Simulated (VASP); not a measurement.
# ScIr (Pm-3m) in VASP: a series of runs

The runs below take ScIr through single point, with r2SCAN.

Everything below comes from runs of VASP 6.6.1. Logs are shortened: lines on timing, memory, paths and dates and some standing lists are left out, and cuts for length are marked.

## Step 1: The cell of the first run

It takes space group Pm-3m (No. 221, cubic). Conventional cell: a = 3.148 Å, b = 3.148 Å, c = 3.148 Å, α = 90.00°, β = 90.00°, γ = 90.00°. Sc (site symmetry m-3m) has 8 Ir at 2.73 Å and 6 Sc at 3.15 Å within 3.6 Å. Within 3.6 Å of Ir (site symmetry m-3m) lie 8 Sc at 2.73 Å and 6 Ir at 3.15 Å.

## Step 2: Single point, r2SCAN

Contents of POSCAR:

```
ScIr
1.0
    3.1479877000      0.0000000000      0.0000000000
    0.0000000000      3.1479877000      0.0000000000
    0.0000000000      0.0000000000      3.1479877000
Sc Ir
1 1
Direct
    0.5000000000      0.5000000000      0.5000000000
    0.0000000000      0.0000000000      0.0000000000
```

Contents of INCAR.step1:

```
PREC     = Accurate       # precision mode
ENCUT    = 520            # plane-wave cutoff, eV
ISMEAR   = -1             # smearing method
SIGMA    = 0.1            # smearing width, eV
LREAL    = F              # projectors in reciprocal space
LASPH    = T              # aspherical terms in the spheres
NELM     = 60             # most SCF steps
NBANDS   = 17             # bands
GGA      = PE             # functional
ALGO     = Normal         # electronic algorithm
EDIFF    = 1E-4           # SCF threshold, eV
LWAVE    = T              # write WAVECAR
LCHARG   = F              # write CHGCAR
```

Contents of INCAR.step2:

```
PREC     = Accurate       # precision mode
ENCUT    = 520            # plane-wave cutoff, eV
EDIFF    = 1E-7           # SCF threshold, eV
ISMEAR   = -1             # smearing method
SIGMA    = 0.1            # smearing width, eV
LREAL    = F              # projectors in reciprocal space
LASPH    = T              # aspherical terms in the spheres
NELM     = 60             # most SCF steps
ALGO     = Normal         # electronic algorithm
ISIF     = 2              # what is computed and relaxed
LWAVE    = F              # write WAVECAR
LCHARG   = F              # write CHGCAR
METAGGA  = R2SCAN         # meta-GGA
LMIXTAU  = T            
NBANDS   = 17             # bands
ISTART   = 1
```

Contents of KPOINTS:

```
Automatic mesh
0
Gamma
  10 10 10
```

Potentials or basis: VASP PAW PBE potentials, release 64 (Sc_sv, Ir).

On the command line:

```
$ cat potpaw_PBE.64/Sc_sv/POTCAR potpaw_PBE.64/Ir/POTCAR > POTCAR
$ cp INCAR.step1 INCAR
$ mpirun -np 1 vasp_std > vasp.out
$ cp INCAR.step2 INCAR
$ mpirun -np 1 vasp_std > vasp.out
```

OUTCAR:

```text
PREC = Accurate
   ENCUT = 520
   EDIFF = 1E-7
   ISMEAR = -1
   LREAL = F
   LASPH = T
   NELM = 60
   ISIF = 2
   METAGGA = R2SCAN
   ISTART = 1

 ion  position               nearest neighbor table
   1  0.500  0.500  0.500-   2 2.73   2 2.73   2 2.73   2 2.73   2 2.73   2 2.73   2 2.73   2 2.73

   2  0.000  0.000  0.000-   1 2.73   1 2.73   1 2.73   1 2.73   1 2.73   1 2.73   1 2.73   1 2.73

  LATTYP: Found a simple cubic cell.
 ALAT       =     3.1479877000

  Lattice vectors:

 A1 = (   3.1479877000,   0.0000000000,   0.0000000000)
 A2 = (   0.0000000000,   3.1479877000,   0.0000000000)
 A3 = (   0.0000000000,   0.0000000000,   3.1479877000)

Analysis of symmetry for initial positions (statically):
=====================================================================
 Subroutine PRICEL returns:
 Original cell was already a primitive cell.

 Routine SETGRP: Setting up the symmetry group for a
 simple cubic supercell.

 Subroutine GETGRP returns: Found 48 space group operations
 (whereof 48 operations were pure point group operations)
 out of a pool of 48 trial point group operations.

The static configuration has the point symmetry O_h .

Analysis of symmetry for dynamics (positions and initial velocities):
=====================================================================
 Subroutine PRICEL returns:
 Original cell was already a primitive cell.

 Routine SETGRP: Setting up the symmetry group for a
 simple cubic supercell.

 Subroutine GETGRP returns: Found 48 space group operations
 (whereof 48 operations were pure point group operations)
 out of a pool of 48 trial point group operations.

The dynamic configuration has the point symmetry O_h .

 Subroutine INISYM returns: Found 48 space group operations
 (whereof 48 operations are pure point group operations),
 and found     1 'primitive' translations

----------------------------------------------------------------------------------------

                                     Primitive cell

  volume of cell :      31.1960

  direct lattice vectors                    reciprocal lattice vectors
     3.147987700  0.000000000  0.000000000     0.317663249  0.000000000  0.000000000
     0.000000000  3.147987700  0.000000000     0.000000000  0.317663249  0.000000000
     0.000000000  0.000000000  3.147987700     0.000000000  0.000000000  0.317663249

  length of vectors
     3.147987700  3.147987700  3.147987700     0.317663249  0.317663249  0.317663249

  position of ions in fractional coordinates (direct lattice)
[... 73 lines left out ...]
   ISPIN  =      1    spin polarized calculation?
   LNONCOLLINEAR =      F non collinear calculations
   LSORBIT =      F    spin-orbit coupling
   LASPH  =      T    aspherical Exc in radial PAW
   ENCUT  =  520.0 eV  38.22 Ry    6.18 a.u.   5.85  5.85  5.85*2*pi/ulx,y,z
   NELM   =     60;   NELMIN=  2; NELMDL=  0     # of ELM steps
   EDIFF  = 0.1E-06   stopping-criterion for ELM
   LREAL  =      F    real-space projection
   EDIFFG = 0.1E-05   stopping-criterion for IOM
   NSW    =      0    number of steps for IOM
   IBRION =     -1    ionic relax: 0-MD 1-quasi-New 2-CG
   NFREE  =      0    steps in history (QN), initial steepest desc. (CG)
   ISIF   =      2    stress and relaxation
   ISYM   =      2    0-nonsym 1-usesym 2-fastsym
   POTIM  = 0.5000    time-step for ionic-motion
   TEBEG  =    0.0;   TEEND  =   0.0 temperature during run
   PSTRESS=    0.0 pullay stress
   NELECT =      20.0000    total number of electrons
   NUPDOWN=      -1.0000    fix difference up-down
   EMIN   =  10.00;   EMAX   =-10.00  energy-range for DOS
   EFERMI =   0.00;   METHOD = LEGACY
   ISMEAR =    -1;   SIGMA  =   0.10  broadening in eV -4-tet -1-fermi 0-gaus
   EFERMI_NEDOS =   21; number of points for ismear=-14 and -15
   IALGO  =     38    algorithm
   IMIX   =      4    mixing-type and parameters
     AMIX     =   0.40;   BMIX     =  1.00
     AMIX_MAG =   1.60;   BMIX_MAG =  1.00
  volume/ion in A,a.u.               =      15.60       105.26
  Fermi-wavevector in a.u.,A,eV,Ry     =   1.411622  2.667579 27.112018  1.992677
  Thomas-Fermi vector in A             =   2.533455
   LORBIT       =      0    0 simple, 1 ext, 2 COOP (PROOUT), +10 PAW based schemes
   METAGGA = R2SCAN    functional components
   LHFCALC =     F    Hartree Fock is set to
   AEXX    =    0.0000 exact exchange contribution
   IVDW    =     0    specifies the selected vdW correction
   LEPSILON=     F    determine dielectric tensor
   LRPA    =     F    only Hartree local field effects (RPA)
 non-spin polarized calculation
  energy-cutoff  :      520.00
  volume of cell :       31.20
 maximum number of plane-waves:       862
 NGX is ok and might be reduce to    24
   NGX = 11   NGY = 11   NGZ = 11

 number of electron      19.9999998 magnetization

 Free energy of the ion-electron system (eV)
  ---------------------------------------------------
  ext. energy  EPLUGINS =         0.00000000
  ---------------------------------------------------
  free energy    TOTEN  =       -65.92501669 eV

  energy without entropy =      -65.90172446  energy(sigma->0) =      -65.91337058

 E-fermi :   7.9835     XC(G=0): -13.6821

 val. band max:        7.8641249801   @ k =   0.5000   0.5000   0.2000
 cond. band min:       8.0398118423   @ k =   0.5000   0.4000   0.4000
 fundamental gap:      0.1756868623
 Fermi energy:         7.9834600239

 k-point     1 :       0.0000    0.0000    0.0000
  band No.  band energies     occupation
      1     -43.2424      2.00000
      2     -20.8037      2.00000
      3     -20.8037      2.00000
      4     -20.8037      2.00000
      5      -0.7562      2.00000
      6       2.3575      2.00000
[... 457 lines left out ...]
      4     -20.8241      2.00000
      5       1.2737      2.00000
      6       3.2540      2.00000
[... 9 lines left out ...]
     16      14.2971      0.00000
     17      19.9944      0.00000

 [... further k-points ...]
[... 5 lines left out ...]
  --------------------------------------------------------------------------------------
  -------------------------------------------------------------------------------------
  Total        2.6926357      2.6926357      2.6926357      0.0000000     -0.0000000      0.0000000
  in kB      138.2894680    138.2894680    138.2894680      0.0000000     -0.0000000      0.0000000
  external PRESSURE =     138.2894680 kB  Pullay stress =       0.0000000 kB

 VOLUME and BASIS-vectors are now :
 -----------------------------------------------------------------------------
  energy-cutoff  :      520.00
  volume of cell :       31.20
      direct lattice vectors                 reciprocal lattice vectors
     3.147987700  0.000000000  0.000000000     0.317663249  0.000000000  0.000000000
     0.000000000  3.147987700  0.000000000     0.000000000  0.317663249  0.000000000
     0.000000000  0.000000000  3.147987700     0.000000000  0.000000000  0.317663249

 POSITION                                       TOTAL-FORCE (eV/Angst)
 -----------------------------------------------------------------------------------
      1.57399      1.57399      1.57399         0.000000      0.000000      0.000000
      0.00000      0.00000      0.00000         0.000000      0.000000      0.000000
 -----------------------------------------------------------------------------------
    total drift:                                0.000000      0.000000     -0.000000

  FREE ENERGIE OF THE ION-ELECTRON SYSTEM (eV)
  ---------------------------------------------------
  free  energy   TOTEN  =       -65.9250166866 eV

  energy  without entropy=      -65.9017244642  energy(sigma->0) =      -65.91337058
```

OUTCAR.step1:

```text
PREC = Accurate
   ENCUT = 520
   ISMEAR = -1
   LREAL = F
   LASPH = T
   NELM = 60
[... 700 lines left out ...]
 -----------------------------------------------------------------------------------
      1.57399      1.57399      1.57399         0.000000      0.000000      0.000000
      0.00000      0.00000      0.00000         0.000000      0.000000      0.000000
 -----------------------------------------------------------------------------------
    total drift:                                0.000000      0.000000     -0.000000

  FREE ENERGIE OF THE ION-ELECTRON SYSTEM (eV)
  ---------------------------------------------------
  free  energy   TOTEN  =       -17.0282065233 eV

  energy  without entropy=      -17.0021859984  energy(sigma->0) =      -17.01519626
```

It took 70 s on 1 thread of Intel Xeon 6975P-C, shared host; peak memory 0.17 GiB.

Results:

```yaml
Free_energy: -65.9250 eV
Pressure: 13.8 GPa
Band_gap_on_the_k_mesh: zero (band 10 reaches 8.44 eV, above the bottom of band 11 at 7.79 eV)
```

Levels at points of the mesh, in eV from the Fermi level:
| k point | band 6 | band 7 | band 8 | band 9 | band 10 | band 11 | band 12 | band 13 | band 14 | band 15 |
| --- | --- | --- | --- | --- | --- | --- | --- | --- | --- | --- |
| (0.00, 0.00, 0.00) | -5.63 | -5.63 | -2.20 | -2.20 | -2.20 | 2.59 | 2.59 | 4.79 | 4.79 | 4.79 |
| (0.50, 0.00, 0.00) | -4.42 | -3.26 | -2.72 | -2.72 | -1.57 | 0.20 | 0.55 | 1.80 | 1.80 | 3.64 |
| (0.50, 0.50, 0.00) | -5.56 | -3.75 | -3.75 | -0.25 | 0.42 | 0.83 | 0.83 | 3.14 | 4.82 | 5.05 |
| (0.50, 0.50, 0.50) | -4.20 | -4.20 | -1.33 | -1.33 | -1.33 | -0.16 | -0.16 | 4.92 | 4.92 | 5.07 |

Caveat: the PAW data sets were made with another functional, which shifts forces and pressure a little; spin-orbit coupling is left out, which moves the levels of the heavy elements.

## Step 3: Single point, r2SCAN

This run uses another cell than the first one, of 15.93 Å³/atom, 1.021 times its volume.

Contents of POSCAR:

```
ScIr
1.0
    3.1701573600      0.0000000000      0.0000000000
    0.0000000000      3.1701573600      0.0000000000
    0.0000000000      0.0000000000      3.1701573600
Sc Ir
1 1
Direct
    0.5000000000      0.5000000000      0.5000000000
    0.0000000000      0.0000000000      0.0000000000
```

Contents of INCAR.step1:

```
SYSTEM = ScIr
PREC = Accurate ; ENCUT = 520
ISMEAR = -1 ; SIGMA = 0.1
LREAL = .False. ; LASPH = .True.
NELM = 100 ; NBANDS = 17
GGA = PE ; ALGO = Normal
EDIFF = 1E-4 ; LWAVE = .True.
LCHARG = .False.
```

Contents of INCAR.step2:

```
SYSTEM = ScIr
PREC = Accurate ; ENCUT = 520
EDIFF = 1E-7 ; ISMEAR = -1
SIGMA = 0.1 ; LREAL = .False.
LASPH = .True. ; NELM = 100
ALGO = Normal ; ISIF = 2
LWAVE = .False. ; LCHARG = .False.
METAGGA = R2SCAN ; LMIXTAU = .True.
NBANDS = 17 ; ISTART = 1
```

Contents of KPOINTS:

```
Automatic mesh
0
Gamma
  10 10 10
  0 0 0
```

Potentials or basis: VASP PAW PBE potentials, release 64 (Sc_sv, Ir).

On the command line:

```
$ cat potpaw_PBE.64/Sc_sv/POTCAR potpaw_PBE.64/Ir/POTCAR > POTCAR
$ cp INCAR.step1 INCAR
$ mpirun -np 1 vasp_std > vasp.out
$ cp INCAR.step2 INCAR
$ mpirun -np 1 vasp_std > vasp.out
```

It took 66 s on 1 thread of Intel Xeon 6975P-C, shared host; peak memory 0.17 GiB.

The run converged. Its results:

```
Free energy            : -65.9725 eV
Pressure               : 9.0 GPa
Band gap on the k mesh : zero (band 10 reaches 8.16 eV, above the bottom of band 11 at 7.54 eV)
```

Levels at points of the mesh, in eV from the Fermi level:
| k point | band 7 | band 8 | band 9 | band 10 | band 11 | band 12 | band 13 | band 14 |
| --- | --- | --- | --- | --- | --- | --- | --- | --- |
| (0.00, 0.00, 0.00) | -5.44 | -2.13 | -2.13 | -2.13 | 2.57 | 2.57 | 4.71 | 4.71 |
| (0.50, 0.00, 0.00) | -3.21 | -2.64 | -2.64 | -1.52 | 0.28 | 0.52 | 1.82 | 1.82 |
| (0.50, 0.50, 0.00) | -3.63 | -3.63 | -0.24 | 0.41 | 0.80 | 0.80 | 3.11 | 4.74 |
| (0.50, 0.50, 0.50) | -4.11 | -1.25 | -1.25 | -1.25 | -0.15 | -0.15 | 4.84 | 4.84 |

Caveat: the PAW data sets were made with another functional, which shifts forces and pressure a little; spin-orbit coupling is left out, which moves the levels of the heavy elements.

## Step 4: Single point, r2SCAN

This run uses another cell than the first one, of 16.26 Å³/atom, 1.043 times its volume.

Contents of POSCAR:

```
ScIr
1.0
    3.1920212000      0.0000000000      0.0000000000
    0.0000000000      3.1920212000      0.0000000000
    0.0000000000      0.0000000000      3.1920212000
Sc Ir
1 1
Direct
    0.5000000000      0.5000000000      0.5000000000
    0.0000000000      0.0000000000      0.0000000000
```

Contents of INCAR.step1:

```
PREC = Accurate ; ENCUT = 520
ISMEAR = -1 ; SIGMA = 0.1
LREAL = F ; LASPH = T
NELM = 100 ; NBANDS = 17
GGA = PE ; ALGO = Normal
EDIFF = 1E-4 ; LWAVE = T
LCHARG = F
```

Contents of INCAR.step2:

```
PREC = Accurate ; ENCUT = 520
EDIFF = 1E-6 ; ISMEAR = -1
SIGMA = 0.1 ; LREAL = F
LASPH = T ; NELM = 100
ALGO = Normal ; ISIF = 2
LWAVE = F ; LCHARG = T
METAGGA = R2SCAN ; LMIXTAU = T
LELF = T ; LVHAR = T
NBANDS = 17 ; ISTART = 1
```

Contents of KPOINTS:

```
regular mesh
0
Gamma
  10 10 10
```

On the command line:

```
$ cat potpaw_PBE.64/Sc_sv/POTCAR potpaw_PBE.64/Ir/POTCAR > POTCAR
$ cp INCAR.step1 INCAR
$ mpirun -np 1 vasp_std > vasp.out
$ cp INCAR.step2 INCAR
$ mpirun -np 1 vasp_std > vasp.out
```

Wall time 67 s (1 thread of Intel Xeon 6975P-C, shared host); peak memory 0.17 GiB.

The run converged. Its results:

```yaml
Free_energy: -66.0010 eV
Pressure: 4.7 GPa
Band_gap_on_the_k_mesh: zero (band 10 reaches 7.90 eV, above the bottom of band 11 at 7.29 eV)
```

Levels at points of the mesh, in eV from the Fermi level:
| k point | band 8 | band 9 | band 10 | band 11 | band 12 | band 13 |
| --- | --- | --- | --- | --- | --- | --- |
| (0.00, 0.00, 0.00) | -2.06 | -2.06 | -2.06 | 2.55 | 2.55 | 4.63 |
| (0.50, 0.00, 0.00) | -2.57 | -2.57 | -1.48 | 0.34 | 0.49 | 1.83 |
| (0.50, 0.50, 0.00) | -3.51 | -0.23 | 0.41 | 0.77 | 0.77 | 3.07 |
| (0.50, 0.50, 0.50) | -1.18 | -1.18 | -1.18 | -0.14 | -0.14 | 4.77 |

Caveat: the PAW data sets were made with another functional, which shifts forces and pressure a little; spin-orbit coupling is left out, which moves the levels of the heavy elements.

## Step 5: Single point, r2SCAN

This run uses another cell than the first one, of 16.59 Å³/atom, 1.064 times its volume.

Contents of POSCAR:

```
ScIr
1.0
    3.2135895662      0.0000000000      0.0000000000
    0.0000000000      3.2135895662      0.0000000000
    0.0000000000      0.0000000000      3.2135895662
Sc Ir
1 1
Direct
    0.5000000000      0.5000000000      0.5000000000
    0.0000000000      0.0000000000      0.0000000000
```

Contents of INCAR.step1:

```
  PREC = Accurate
  ENCUT = 520
  ISMEAR = -1
  SIGMA = 0.1
  LREAL = F
  LASPH = T
  NELM = 100
  NBANDS = 17
  GGA = PE
  ALGO = Normal
  EDIFF = 1E-4
  LWAVE = T
  LCHARG = F
```

Contents of INCAR.step2:

```
  PREC = Accurate
  ENCUT = 520
  EDIFF = 1E-6
  ISMEAR = -1
  SIGMA = 0.1
  LREAL = F
  LASPH = T
  NELM = 100
  ALGO = Normal
  ISIF = 2
  LWAVE = F
  LCHARG = F
  METAGGA = R2SCAN
  LMIXTAU = T
  NBANDS = 17
  ISTART = 1
```

Contents of KPOINTS:

```
Automatic mesh
0
Gamma
  10 10 10
```

On the command line:

```
$ cat potpaw_PBE.64/Sc_sv/POTCAR potpaw_PBE.64/Ir/POTCAR > POTCAR
$ cp INCAR.step1 INCAR
$ mpirun -np 1 vasp_std > vasp.out
$ cp INCAR.step2 INCAR
$ mpirun -np 1 vasp_std > vasp.out
```

Run time: 64 s. Hardware: 1 thread of Intel Xeon 6975P-C, shared host; peak memory 0.17 GiB.

The run converged. Its results:

- Free energy: -66.0126 eV
- Pressure: 0.9 GPa
- Band gap on the k mesh: zero (band 10 reaches 7.65 eV, above the bottom of band 11 at 7.06 eV)

Levels at points of the mesh, in eV from the Fermi level:
```csv
k point,band 6,band 7,band 8,band 9,band 10,band 11,band 12,band 13,band 14,band 15
"(0.00, 0.00, 0.00)",-5.10,-5.10,-2.00,-2.00,-2.00,2.53,2.53,4.55,4.55,4.55
"(0.50, 0.00, 0.00)",-3.99,-3.11,-2.50,-2.50,-1.43,0.40,0.47,1.84,1.84,3.54
"(0.50, 0.50, 0.00)",-5.15,-3.40,-3.40,-0.22,0.40,0.75,0.75,3.04,4.60,4.77
"(0.50, 0.50, 0.50)",-3.92,-3.92,-1.12,-1.12,-1.12,-0.14,-0.14,4.64,4.69,4.69
```

Caveat: the PAW data sets were made with another functional, which shifts forces and pressure a little; spin-orbit coupling is left out, which moves the levels of the heavy elements.

## Step 6: Single point, r2SCAN

This run uses another cell than the first one, of 16.59 Å³/atom, 1.064 times its volume.

Contents of POSCAR:

```
ScIr
1.0
    3.2135895700      0.0000000000      0.0000000000
    0.0000000000      3.2135895700      0.0000000000
    0.0000000000      0.0000000000      3.2135895700
Sc Ir
1 1
Direct
    0.5000000000      0.5000000000      0.5000000000
    0.0000000000      0.0000000000      0.0000000000
```

Contents of INCAR.step1:

```
  ALGO = Normal
  EDIFF = 1E-4
  ENCUT = 520
  GGA = PE
  ISMEAR = -1
  LASPH = True
  LCHARG = False
  LREAL = False
  LWAVE = True
  NBANDS = 17
  NELM = 60
  PREC = Accurate
  SIGMA = 0.1
```

Contents of INCAR.step2:

```
  ALGO = Normal
  EDIFF = 1E-7
  ENCUT = 520
  ISIF = 2
  ISMEAR = -1
  ISTART = 1
  LASPH = True
  LCHARG = True
  LELF = True
  LMIXTAU = True
  LREAL = False
  LVHAR = True
  LWAVE = False
  METAGGA = R2SCAN
  NBANDS = 17
  NELM = 60
  PREC = Accurate
  SIGMA = 0.1
```

Contents of KPOINTS:

```
k-points
0
Gamma
  10 10 10
```

Potentials or basis: VASP PAW PBE potentials, release 64 (Sc_sv, Ir).

On the command line:

```
$ cat potpaw_PBE.64/Sc_sv/POTCAR potpaw_PBE.64/Ir/POTCAR > POTCAR
$ cp INCAR.step1 INCAR
$ mpirun -np 1 vasp_std > vasp.out
$ cp INCAR.step2 INCAR
$ mpirun -np 1 vasp_std > vasp.out
```

Wall time 77 s (1 thread of Intel Xeon 6975P-C, shared host); peak memory 0.17 GiB.

The run converged. Its results:

```
Free energy            : -66.0126 eV
Pressure               : 0.8 GPa
Band gap on the k mesh : zero (band 10 reaches 7.65 eV, above the bottom of band 11 at 7.06 eV)
```

Levels at points of the mesh, in eV from the Fermi level:
```csv
k point,band 8,band 9,band 10,band 11,band 12,band 13
"(0.00, 0.00, 0.00)",-2.00,-2.00,-2.00,2.53,2.53,4.55
"(0.50, 0.00, 0.00)",-2.50,-2.50,-1.43,0.40,0.47,1.84
"(0.50, 0.50, 0.00)",-3.41,-0.22,0.40,0.75,0.75,3.04
"(0.50, 0.50, 0.50)",-1.12,-1.12,-1.12,-0.14,-0.14,4.64
```

Caveat: the PAW data sets were made with another functional, which shifts forces and pressure a little; spin-orbit coupling is left out, which moves the levels of the heavy elements.

## Step 7: Overview

```tsv
cell	gap on the mesh (eV)	pressure (GPa)
a = 3.148 Å, 2 atoms	none	13.8
a = 3.170 Å, 2 atoms	none	9.0
a = 3.192 Å, 2 atoms	none	4.7
a = 3.214 Å, 2 atoms	none	0.8
```

Alike in all rows: task single point; level r2SCAN; potentials or basis VASP PAW PBE potentials, release 64 (Sc_sv, Ir); no spin polarisation; k mesh 10 × 10 × 10; cutoff (eV) 520; smearing fermi-dirac 0.1 eV.

Caveats: the PAW data sets were made with another functional, which shifts forces and pressure a little; spin-orbit coupling is left out, which moves the levels of the heavy elements.

Total energies depend on the potentials used, so only differences within one code and one set of settings carry meaning.
